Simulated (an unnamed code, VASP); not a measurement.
**ZrSe2 in two plane-wave programs**

Aim: how closely do two programs agree when they are given the same cell, functional and k mesh? The cell is taken from a series of runs on this material, whose earlier steps may have relaxed, scaled, displaced or heated it; both programs get it as it stands.

Main program and level: unnamed code; plane waves, with VASP 6.6.1 beside it; LDA.

## (1) The starting structure

Symmetry: P-3m1, No. 164, trigonal system. The conventional cell has a = 3.695 Å, b = 3.695 Å, c = 5.952 Å, α = 90.00°, β = 90.00°, γ = 120.00°. Zr has 6 Se at 2.66 Å nearest. Nearest to Se lie 3 Zr at 2.66 Å. Farther neighbours and most contacts between anions are not listed.

Coordinates:

```cif
data_structure
_symmetry_space_group_name_H-M 'P 1'
_symmetry_Int_Tables_number 1
_cell_length_a 3.6950
_cell_length_b 3.6950
_cell_length_c 5.9518
_cell_angle_alpha 90.000
_cell_angle_beta 90.000
_cell_angle_gamma 120.000
_cell_volume 70.37
loop_
_atom_site_label
_atom_site_type_symbol
_atom_site_fract_x
_atom_site_fract_y
_atom_site_fract_z
_atom_site_occupancy
Zr1 Zr 0.00000 0.00000 0.00000 1
Se2 Se 0.33333 0.66667 0.26590 1
Se3 Se 0.66667 0.33333 0.73411 1
```

## (2) VASP: relaxation of cell and atoms, LDA, pair 1

The relaxed volume is the usual yardstick between codes: in a stiff, nearly cubic crystal its relative difference is about their pressure difference at one cell divided by the bulk modulus.

Lines of VASP's logs that name or quote its potential files are left out.

Contents of INCAR:

```
SYSTEM = ZrSe2
PREC = Accurate
ENCUT = 500
EDIFF = 1E-07
NELM = 120
ISMEAR = 0
SIGMA = 0.1
LREAL = .FALSE.
ALGO = Normal
GGA = CA
NBANDS = 18
LASPH = .TRUE.
LORBIT = 11
LWAVE = .FALSE.
LCHARG = .FALSE.
ISIF = 3
IBRION = 2
NSW = 80
EDIFFG = -0.005
GGA_COMPAT = .FALSE.
NELMIN = 4
KPAR = 2
```

Contents of POSCAR:

```
ZrSe2
1.0
    3.6949640000      0.0000000000      0.0000000000
   -1.8474820000      3.1999320000      0.0000000000
    0.0000000000      0.0000000000      5.9518020000
Zr Se
1 2
Direct
    0.0000000000      0.0000000000      0.0000000000
    0.3333333333      0.6666666667      0.2658951020
    0.6666666667      0.3333333333      0.7341050660
```

Contents of KPOINTS:

```
Automatic mesh
0
Gamma
15 15 8
0 0 0
```

The projector-augmented-wave data sets are Zr_sv and Se (LDA family, release 64).

Started as:

```sh
$ mpirun -np 2 vasp_std
```

Numbers of over 12 decimals in the logs are rounded to 6 here.

The program printed:

```text
[banner, memory and clock lines left out]
running    2 mpi-ranks, on    1 nodes
 distrk:  each k-point on    1 cores,    2 groups
 distr:  one band on    1 cores,    1 groups

 POSCAR found type information on POSCAR ZrSe
 POSCAR found :  2 types and       3 ions
 LDA part: xc-table for (Slater(with rela. corr.)+CA(PZ))
 , standard interpolation
 POSCAR, INCAR and KPOINTS ok, starting setup
 FFT: planning ... GRIDC
 FFT: planning ... GRID_SOFT
 FFT: planning ... GRID
 WAVECAR not read
 entering main loop
       N       E                     dE             d eps       ncg     rms          rms(c)
DAV:   1     0.159070642231E+03    0.15907E+03   -0.11558E+04  6912   0.119E+03
DAV:   2    -0.138373173821E+02   -0.17291E+03   -0.16961E+03  8944   0.279E+02
DAV:   3    -0.228984678721E+02   -0.90612E+01   -0.90162E+01 11176   0.577E+01
DAV:   4    -0.231213002812E+02   -0.22283E+00   -0.22257E+00  9740   0.763E+00
DAV:   5    -0.231252578749E+02   -0.39576E-02   -0.39566E-02 10130   0.870E-01    0.145E+01
DAV:   6    -0.217585511575E+02    0.13667E+01   -0.51953E+00  7920   0.123E+01    0.600E+00
DAV:   7    -0.216715858736E+02    0.86965E-01   -0.47809E-01  7968   0.382E+00    0.292E+00
DAV:   8    -0.216597043726E+02    0.11882E-01   -0.96051E-02  9312   0.172E+00    0.489E-01
DAV:   9    -0.216586356972E+02    0.10687E-02   -0.11413E-02  7894   0.792E-01    0.230E-01
DAV:  10    -0.216586623870E+02   -0.26690E-04   -0.12822E-03 10042   0.232E-01    0.100E-01
DAV:  11    -0.216586227320E+02    0.39655E-04   -0.14058E-04  7984   0.642E-02    0.249E-02
DAV:  12    -0.216586230013E+02   -0.26925E-06   -0.88214E-06 10610   0.215E-02    0.498E-03
DAV:  13    -0.216586228693E+02    0.13202E-06   -0.90805E-07  8134   0.606E-03    0.260E-03
DAV:  14    -0.216586228883E+02   -0.19047E-07   -0.98085E-08  4656   0.213E-03
   1 F= -.21658623E+02 E0= -.21658006E+02  d E =-.216586E+02
[...]
2 F= -.21658536E+02 E0= -.21657921E+02  d E =0.867049E-04
[...]
3 F= -.21658791E+02 E0= -.21658175E+02  d E =-.167851E-03
[...]
4 F= -.21658791E+02 E0= -.21658175E+02  d E =-.167799E-03
[...]
5 F= -.21658802E+02 E0= -.21658182E+02  d E =-.108840E-04
[...]
6 F= -.21658806E+02 E0= -.21658177E+02  d E =-.154314E-04
 curvature:  -2.19 expect dE=-0.286E-04 dE for cont linesearch -0.530E-05
 ZBRENT: interpolating
 opt :   2.6752  next Energy=   -21.658809 (dE=-0.181E-04)
 bond charge predicted
       N       E                     dE             d eps       ncg     rms          rms(c)
DAV:   1    -0.216588235609E+02   -0.17447E-04   -0.80790E-04  7138   0.218E-01    0.297E-02
DAV:   2    -0.216588127043E+02    0.10857E-04   -0.44100E-05  8156   0.527E-02    0.114E-02
DAV:   3    -0.216588091848E+02    0.35195E-05   -0.10547E-05  9872   0.230E-02    0.648E-03
DAV:   4    -0.216588092783E+02   -0.93440E-07   -0.74906E-07  9210   0.527E-03
   7 F= -.21658809E+02 E0= -.21658183E+02  d E =-.185912E-04
 curvature:  -1.11 expect dE=-0.101E-04 dE for cont linesearch -0.953E-06
 trial: gam= 0.00000 g(F)=  0.772E-06 g(S)=  0.829E-05 ort =-0.365E-05 (trialstep = 0.125E+01)
 search vector abs. value=  0.906E-05
 reached required accuracy - stopping structural energy minimisation
```

Parts of OUTCAR (step 2):

```text
ion  position               nearest neighbor table
   1  0.000  0.000  0.000-   3 2.66   3 2.66   3 2.66   2 2.66   2 2.66   2 2.66
   2  0.333  0.667  0.266-   1 2.66   1 2.66   1 2.66
   3  0.667  0.333  0.734-   1 2.66   1 2.66   1 2.66

  LATTYP: Found a hexagonal cell.
 ALAT       =     3.6949640000
 C/A-ratio  =     1.6107875476

 Subroutine GETGRP returns: Found 12 space group operations
 (whereof 12 operations were pure point group operations)

The static configuration has the point symmetry D_3d.

 Found    192 irreducible k-points:

   k-points           NKPTS =    192   k-points in BZ     NKDIM =    192   number of bands    NBANDS=     18

   dimension x,y,z NGX =    28 NGY =   28 NGZ =   48
   dimension x,y,z NGXF=    56 NGYF=   56 NGZF=   96

   ENCUT  =  500.0 eV  36.75 Ry    6.06 a.u.   6.74  6.74 10.85*2*pi/ulx,y,z

   NELECT =      24.0000    total number of electrons

 k-points in reciprocal lattice and weights: Automatic mesh
   0.00000000  0.00000000  0.00000000       0.001
   0.06666667  0.00000000  0.00000000       0.003
   0.13333333  0.00000000  0.00000000       0.003
   0.20000000  0.00000000  0.00000000       0.003
   0.26666667  0.00000000  0.00000000       0.003
   0.33333333  0.00000000  0.00000000       0.003
   0.40000000  0.00000000  0.00000000       0.003
   0.46666667  0.00000000  0.00000000       0.003
   0.06666667  0.06666667  0.00000000       0.003
[...]
0.33333333  0.26666667  0.50000000       0.007
   0.33333333  0.33333333  0.50000000       0.001

 average (electrostatic) potential at core
       1 -78.7110       2 -58.6772       3 -58.6772

 E-fermi :   5.2770

 k-point     1 :       0.0000    0.0000    0.0000
  band No.  band energies     occupation
    ...
      7      -0.0447      2.00000
      8       2.4981      2.00000
      9       2.4981      2.00000
     10       5.2651      1.13351
     11       5.2651      1.13351
     12       5.3828      0.13470
     13       6.2253      0.00000
     14       6.2253      0.00000
     15       6.4818      0.00000
     16       9.3690      0.00000
    ...

 k-point     2 :       0.0667    0.0000    0.0000
  band No.  band energies     occupation
    ...
      7       0.0243      2.00000
      8       2.4222      2.00000
      9       2.5233      2.00000
     10       4.7873      2.00000
     11       5.0403      1.99918
     12       5.3461      0.32903
     13       6.2810      0.00000
     14       6.4455      0.00000
     15       6.5884      0.00000
     16       9.1751      0.00000
    ...

 k-point     3 :       0.1333    0.0000    0.0000
  band No.  band energies     occupation
    ...
      8       2.2415      2.00000
      9       2.5903      2.00000
     10       3.8822      2.00000
     11       4.6445      2.00000
     12       5.1636      1.89145
     13       6.1794      0.00000
     14       6.8169      0.00000
     15       6.8466      0.00000
     16       9.1248      0.00000
     17       9.4163      0.00000
    ...

  Total        0.0144211      0.0144211     -0.0099649     -0.0000000      0.0000000      0.0000000
  in kB        0.3279111      0.3279110     -0.2265849     -0.0000000      0.0000000      0.0000000
  external PRESSURE =       0.1430791 kB  Pullay stress =       0.0000000 kB

  energy-cutoff  :      500.00
  volume of cell :       70.46
      direct lattice vectors                 reciprocal lattice vectors
     3.695359725 -0.000000000  0.000000000     0.270609650  0.156236588  0.000000000
    -1.847679863  3.200274708  0.000000000     0.000000000  0.312473175  0.000000000
     0.000000000 -0.000000000  5.958126674     0.000000000  0.000000000  0.167837989

 POSITION                                       TOTAL-FORCE (eV/Angst)
 -----------------------------------------------------------------------------------
      0.00000     -0.00000      0.00000        -0.000000     -0.000000      0.000000
     -0.00000      2.13352      1.58655        -0.000000     -0.000000      0.002828
      1.84768      1.06676      4.37158         0.000000      0.000000     -0.002828
 -----------------------------------------------------------------------------------
    total drift:                               -0.000000      0.000000     -0.000342

  FREE ENERGIE OF THE ION-ELECTRON SYSTEM (eV)
  ---------------------------------------------------
  free  energy   TOTEN  =       -21.6588092783 eV

  energy  without entropy=      -21.6575567471  energy(sigma->0) =      -21.65818301

 reached required accuracy - stopping structural energy minimisation

 total charge
# of ion       s       p       d       tot
------------------------------------------
    1        2.176   6.013   1.545   9.734
    2        1.469   2.399   0.034   3.901
    3        1.469   2.399   0.034   3.901
--------------------------------------------------
tot          5.114  10.810   1.612  17.536

[... 3 further parts left out ...]
```

## (3) the unnamed code: relaxation of cell and atoms, LDA, pair 1

The unnamed code runs on its default PAW (the set named soft_2) files.

The same cell, functional (in two slightly different forms), mesh and smearing now go to the unnamed code, which takes its cutoff from its data sets.

Contents of input.yaml:

```yaml
crystal:
  lattice:
    - [3.6949636294, 0.0, 0.0]
    - [-1.8474818147, 3.1999323691, 0.0]
    - [0.0, 0.0, 5.9518024142]
  atoms:
    - { symbol: Zr, position: [0.0, 0.0, 0.0] }
    - { symbol: Se, position: [0.3333333333, 0.6666666667, 0.2658950596] }
    - { symbol: Se, position: [0.6666666667, 0.3333333333, 0.7341049404] }
kpoints:
  mp_grid: { grid: [15, 15, 8] }
hamiltonian:
  xc: lda
scf:
  occupations: { method: gaussian, width: 0.1 }
output:
  forces: true
  stress: true
  eigenvalues: true
  write_density: true
  write_potential: true
  elf: true
  volumetric_format: npy
relax:
  adjacent_minimum: "off"
  f_tol: 0.005
  max_steps: 80
  cell: { stress_tol: 0.05 }
```

Started as:

```sh
$ dft run input.yaml --threads 8 --pin off --max-ram 14336MiB --backend cpu --events-out ev --progress --plain --runs-dir out
```

The program printed:

```text
Engine: dft, x86_64-unknown-linux-gnu
Pseudopotentials: kind: paw
Pseudopotential: Zr, paw, valence charge 12, recommended cutoff 420 eV (normal), Zr.paw
Pseudopotential: Se, paw, valence charge 16, recommended cutoff 420 eV (normal), Se.paw
Functional definition: SPW92
  exchange = slater_x
  correlation = pw_c
Crystal: 3 atoms, lattice volume = 70.372 Å³
Basis set: ecut = 420 eV, 1387 PW (Γ)
Bands: 27, of which v1, the nominal top of the filled ones, is band 22 counted from 1 (21 counted from 0)
Symmetry: 12 space group operations
Space group: P-3m1 (ITA 164), of the structure as read, at distance tolerance 4.1e-5 Å
k-points: 192 of 1800
Non-local potential: Zr, projectors of the file, l = 0: 3, l = 1: 2, l = 2: 2, l = 3: 2
Non-local potential: Se, projectors of the file, l = 0: 2, l = 1: 2, l = 2: 3, l = 3: 1
PAW form: soft (Blöchl's): semilocal exchange-correlation on the pseudo side does not see the compensation charge
PAW frozen core: Zr, regenerated for the run's functional, and the local potential with it (the file was generated under x = pbe(κ = 0.804, μ = 0.219515), c = pbe(β = 0.066725))
PAW frozen core: Se, regenerated for the run's functional, and the local potential with it (the file was generated under x = pbe(κ = 0.804, μ = 0.219515), c = pbe(β = 0.066725))
PAW one-centre angular grid: Zr, 590 points (default); XC on 64 Gauss nodes
PAW one-centre angular grid: Se, 590 points (default); XC on 64 Gauss nodes
Initial density: superposition of atomic densities (neutral atoms: chi_scale 0, normalization atom), corrected by the library's trained network
Initial wavefunctions: pseudopotential atomic-orbital guess
Functional: x = slater, c = lda
SCF iter   1: F=—  HF=-14848.038825 eV  |F-HF|=—  |Δ(HF+E_count)|=         —  Δρ=4.62e-3  dr2=5.64e-3  ethr=1.77e-3  ⟨swp⟩=5.2  Hψ=20395  notcnv=0
preconditioner: auto → Kerker (q_TF=auto, 2.523 Å⁻¹)  [metal: Δε(μ)=0.040 eV  Ē_g=8.151 eV  σ=0.100 eV  W_gap=0.22  n_scr=22 (ndim 8)  ℏωp=17.7 eV  f_vac=0.025  D(μ)=0.23/eV (n_scr^D=0)]
SCF iter   2: F=—  HF=-14848.037753 eV  |F-HF|=—  |Δ(HF+E_count)|=   1.07e-3  Δρ=2.64e-3  dr2=2.04e-3  ethr=1.28e-5  ⟨swp⟩=2.0  Hψ=8184  notcnv=0
SCF iter   3: F=—  HF=-14848.037571 eV  |F-HF|=—  |Δ(HF+E_count)|=   1.82e-4  Δρ=4.34e-4  dr2=1.52e-4  ethr=4.65e-6  ⟨swp⟩=2.0  Hψ=9265  notcnv=0
SCF iter   4: F=—  HF=-14848.037565 eV  |F-HF|=—  |Δ(HF+E_count)|=   6.00e-6  Δρ=1.46e-4  dr2=5.61e-5  ethr=3.46e-7  ⟨swp⟩=2.8  Hψ=9199  notcnv=0
SCF iter   5: F=—  HF=-14848.037559 eV  |F-HF|=—  |Δ(HF+E_count)|=   5.97e-6  Δρ=7.23e-5  dr2=1.14e-5  ethr=1.27e-7  ⟨swp⟩=3.0  Hψ=9362  notcnv=0
SCF iter   6: F=—  HF=-14848.037557 eV  |F-HF|=—  |Δ(HF+E_count)|=   1.96e-6  Δρ=2.53e-5  dr2=1.91e-6  ethr=2.60e-8  ⟨swp⟩=2.0  Hψ=6490  notcnv=0
SCF iter   7: F=-14848.037557 eV  HF=-14848.037557 eV  |F-HF|=3.04e-8  |Δ(HF+E_count)|=   3.09e-7  Δρ=5.86e-6  dr2=6.79e-8  ethr=2.27e-10  ⟨swp⟩=8.4  Hψ=33338  notcnv=0
SCF 1 converged in 7 iterations: F = -14848.037557 eV  dr2 = 6.79e-8
  greatest PAW one-centre occupation: 1.000 electrons in one spin orbital (limit 2), on the Se atom at site 2 (counted from 0), in its partial waves of l = 2
relax step   1: F+E_penalty+E_count = -14848.03755675 eV  Δ(F+E_penalty+E_count) = +0.000e0 eV  max|allowed force component| = 5.956e-3 eV/Å  Δτ_max = 0.0000 Å  P = -0.013 GPa  Ω = 70.372 Å³  (7 SCF iters, dr2 threshold 1.00e-7 eV, accepted)
[...]
relax step   2: F+E_penalty+E_count = -14848.03754662 eV  Δ(F+E_penalty+E_count) = +1.013e-5 eV  max|allowed force component| = 1.834e-2 eV/Å  Δτ_max = 0.0044 Å  P = -0.016 GPa  Ω = 70.203 Å³  energy of the carried Pulay correction = +3.225e-5 eV  (7 SCF iters, dr2 threshold 2.22e-9 eV, rejected (line search))
[...]
relax step   3: F+E_penalty+E_count = -14848.03758212 eV  Δ(F+E_penalty+E_count) = -2.537e-5 eV  max|allowed force component| = 3.900e-6 eV/Å  Δτ_max = 0.0013 Å  P = -0.001 GPa  Ω = 70.313 Å³  energy of the carried Pulay correction = +1.123e-5 eV  (9 SCF iters, accepted)
[...]
relax step   4: F+E_penalty+E_count = -14848.03756992 eV  Δ(F+E_penalty+E_count) = +1.219e-5 eV  max|allowed force component| = 6.889e-6 eV/Å  Δτ_max = 0.0000 Å  P = -0.001 GPa  Ω = 70.313 Å³  stress off target by 1.37e-3 GPa  SCF on the basis re-selected at this cell (its energy is not comparable with the rows above)  (3 SCF iters)
basis re-selected at this cell: Δ(F+E_penalty+E_count) = +1.219e-5 eV, ΔP = -0.000 GPa vs the last step (what re-selecting the basis moved, of the pressure what is left beyond the Pulay correction that the steps carried, after the strain that the cell walked since its last selection, with what the two solves' SCF thresholds leave and, on support functions, any second-order correction that the steps lacked; it is no m [...]
SCF converged after 3 iterations
Free energy (F): -14848.037570 eV
Harris-Foulkes:  -14848.037570 eV  (|F-HF|=1.82e-12)
Internal energy: -14848.036348 eV  (E = F + TS)
E sigma→0 (E₀):  -14848.036959 eV
Entropy (-TS):   -0.001222 eV (-0.407 meV/atom)
Fermi energy:    9.977357 eV
--- Per-component energies (eV) ---
  E_band       = -854.077474
  E_kinetic    = 574.362820
  E_local      = -5514.959261  (includes V_loc(G=0)·N_el)
  E_nonlocal   = -1096.417117
  E_hartree    = 2613.931757
  E_xc         = -369.728178
  E_vxc        = -390.234421  (∫ρ·V_xc dr)
  E_paw        = -6501.960013  (= ΣΔE_a)
  E_vpaw       = 345.308007  (= ΣTr[D̂ρ^β])
  E_aug_tail   = -0.001187  (compensation charges beyond the density's cutoff)
  E_ewald      = -4558.070294
  E_core_change = 4.805125  (= ΣΔE_core)
  E_smearing   = -0.001222  (= −TS)
  E_closure    = 0.000000  (closes the sum)
  Σ components = -14848.037570   (vs F -14848.037570, Δ=0.00e0)
--- Forces (eV/Å), atoms counted from 1 ---
  atom   1  Zr     0.00000000    -0.00000000     0.00000000
  atom   2  Se     0.00000000    -0.00000000     0.00000689
  atom   3  Se     0.00000000     0.00000000    -0.00000689
  max |Σ_I F_I| component: 2.31e-18 eV/Å
--- Stress (GPa, compression-positive) ---
       -0.001074       0.000000      -0.000000
       -0.000000      -0.001074       0.000000
       -0.000000       0.000000      -0.001373
  P = ⅓ Tr σ = -0.0012 GPa (-0.012 kbar)
--- Band table (eV; the first three rows and the last of 192) ---
  k-point 0: bands = [... 18 lower, 7.1889, 9.9591, 9.9591, 10.0786, 10.9297, 10.9297, 11.1907, 14.0802, ... 1 higher]
  k-point 1: bands = [... 18 lower, 7.2011, 9.6033, 9.9124, 9.9124, 10.9230, 10.9230, 11.4133, 14.1701, ... 1 higher]
  k-point 2: bands = [... 18 lower, 7.2316, 8.7274, 9.8033, 9.8033, 10.9062, 10.9062, 11.6414, 14.3932, ... 1 higher]
  k-point 191: bands = [... 18 lower, 6.4344, 7.0847, 7.7559, 7.7559, 11.8066, 11.9367, 11.9367, 15.1588, ... 1 higher]
--- Relaxed structure (3 steps of the walk, 2 accepted, 1 SCFs on fresh bases) ---
  F+E_penalty+E_count = -14848.03756992 eV   max|allowed force component| = 6.889e-6 eV/Å   (the final SCF, on the basis selected at the relaxed cell)
  cell:  # Å, volume = 70.3131 Å³
    - [3.693431, 0, -1.9936938878855802e-19]
    - [-1.846716, 3.198605, 0]
    - [-3.2114178339171473e-19, 0, 5.951766]
  atoms:
    - { symbol: Zr, position: [0, 0.0, 0] }
    - { symbol: Se, position: [0.333333, 0.666667, 0.266106] }
    - { symbol: Se, position: [0.666667, 0.333333, 0.733894] }
```

Run time: 16 s. Hardware: 8 threads of Intel Xeon at 2.70GHz, shared host; peak memory 0.71 GiB.

## (4) Differences

Known differences besides the potentials themselves: the two LDA forms differ slightly; the data sets hold 44 valence electrons in the unnamed code (on its default PAW (the set named soft_2) files) and 24 in VASP; the cutoff is 420 eV in the unnamed code and 500 eV in VASP; VASP's log shows a relativistic correction to its local exchange, the unnamed code's none; the unnamed code adds a Pulay correction to the stress that steers its cell, VASP none. Total energies have different zeros and are not compared.

The two programs side by side:

| quantity | unnamed code | VASP | difference |
| --- | --- | --- | --- |
| volume (Å³) | 70.31 | 70.46 | -0.21 % |
| edge a after relaxation, in the typed setting (Å) | 3.693 | 3.695 | -0.05 % |
| edge c after relaxation, in the typed setting (Å) | 5.952 | 5.958 | -0.11 % |

[end of part 1 of 2]

[Lines on the potential files, build, host, timing and source positions are cut from VASP's logs without a mark.]

[Logs are printed without paths, hosts, clocks, repeated set-up lines and the standing remarks that a program may print on its own settings, such as how far it seeks lower states.]

[Hosts, paths, dates, database ids (printed as entryN), source tags and the programs' standing remarks are cut or masked in the printed files.]

[VASP runs that did not converge can be left out without a line of their own.]
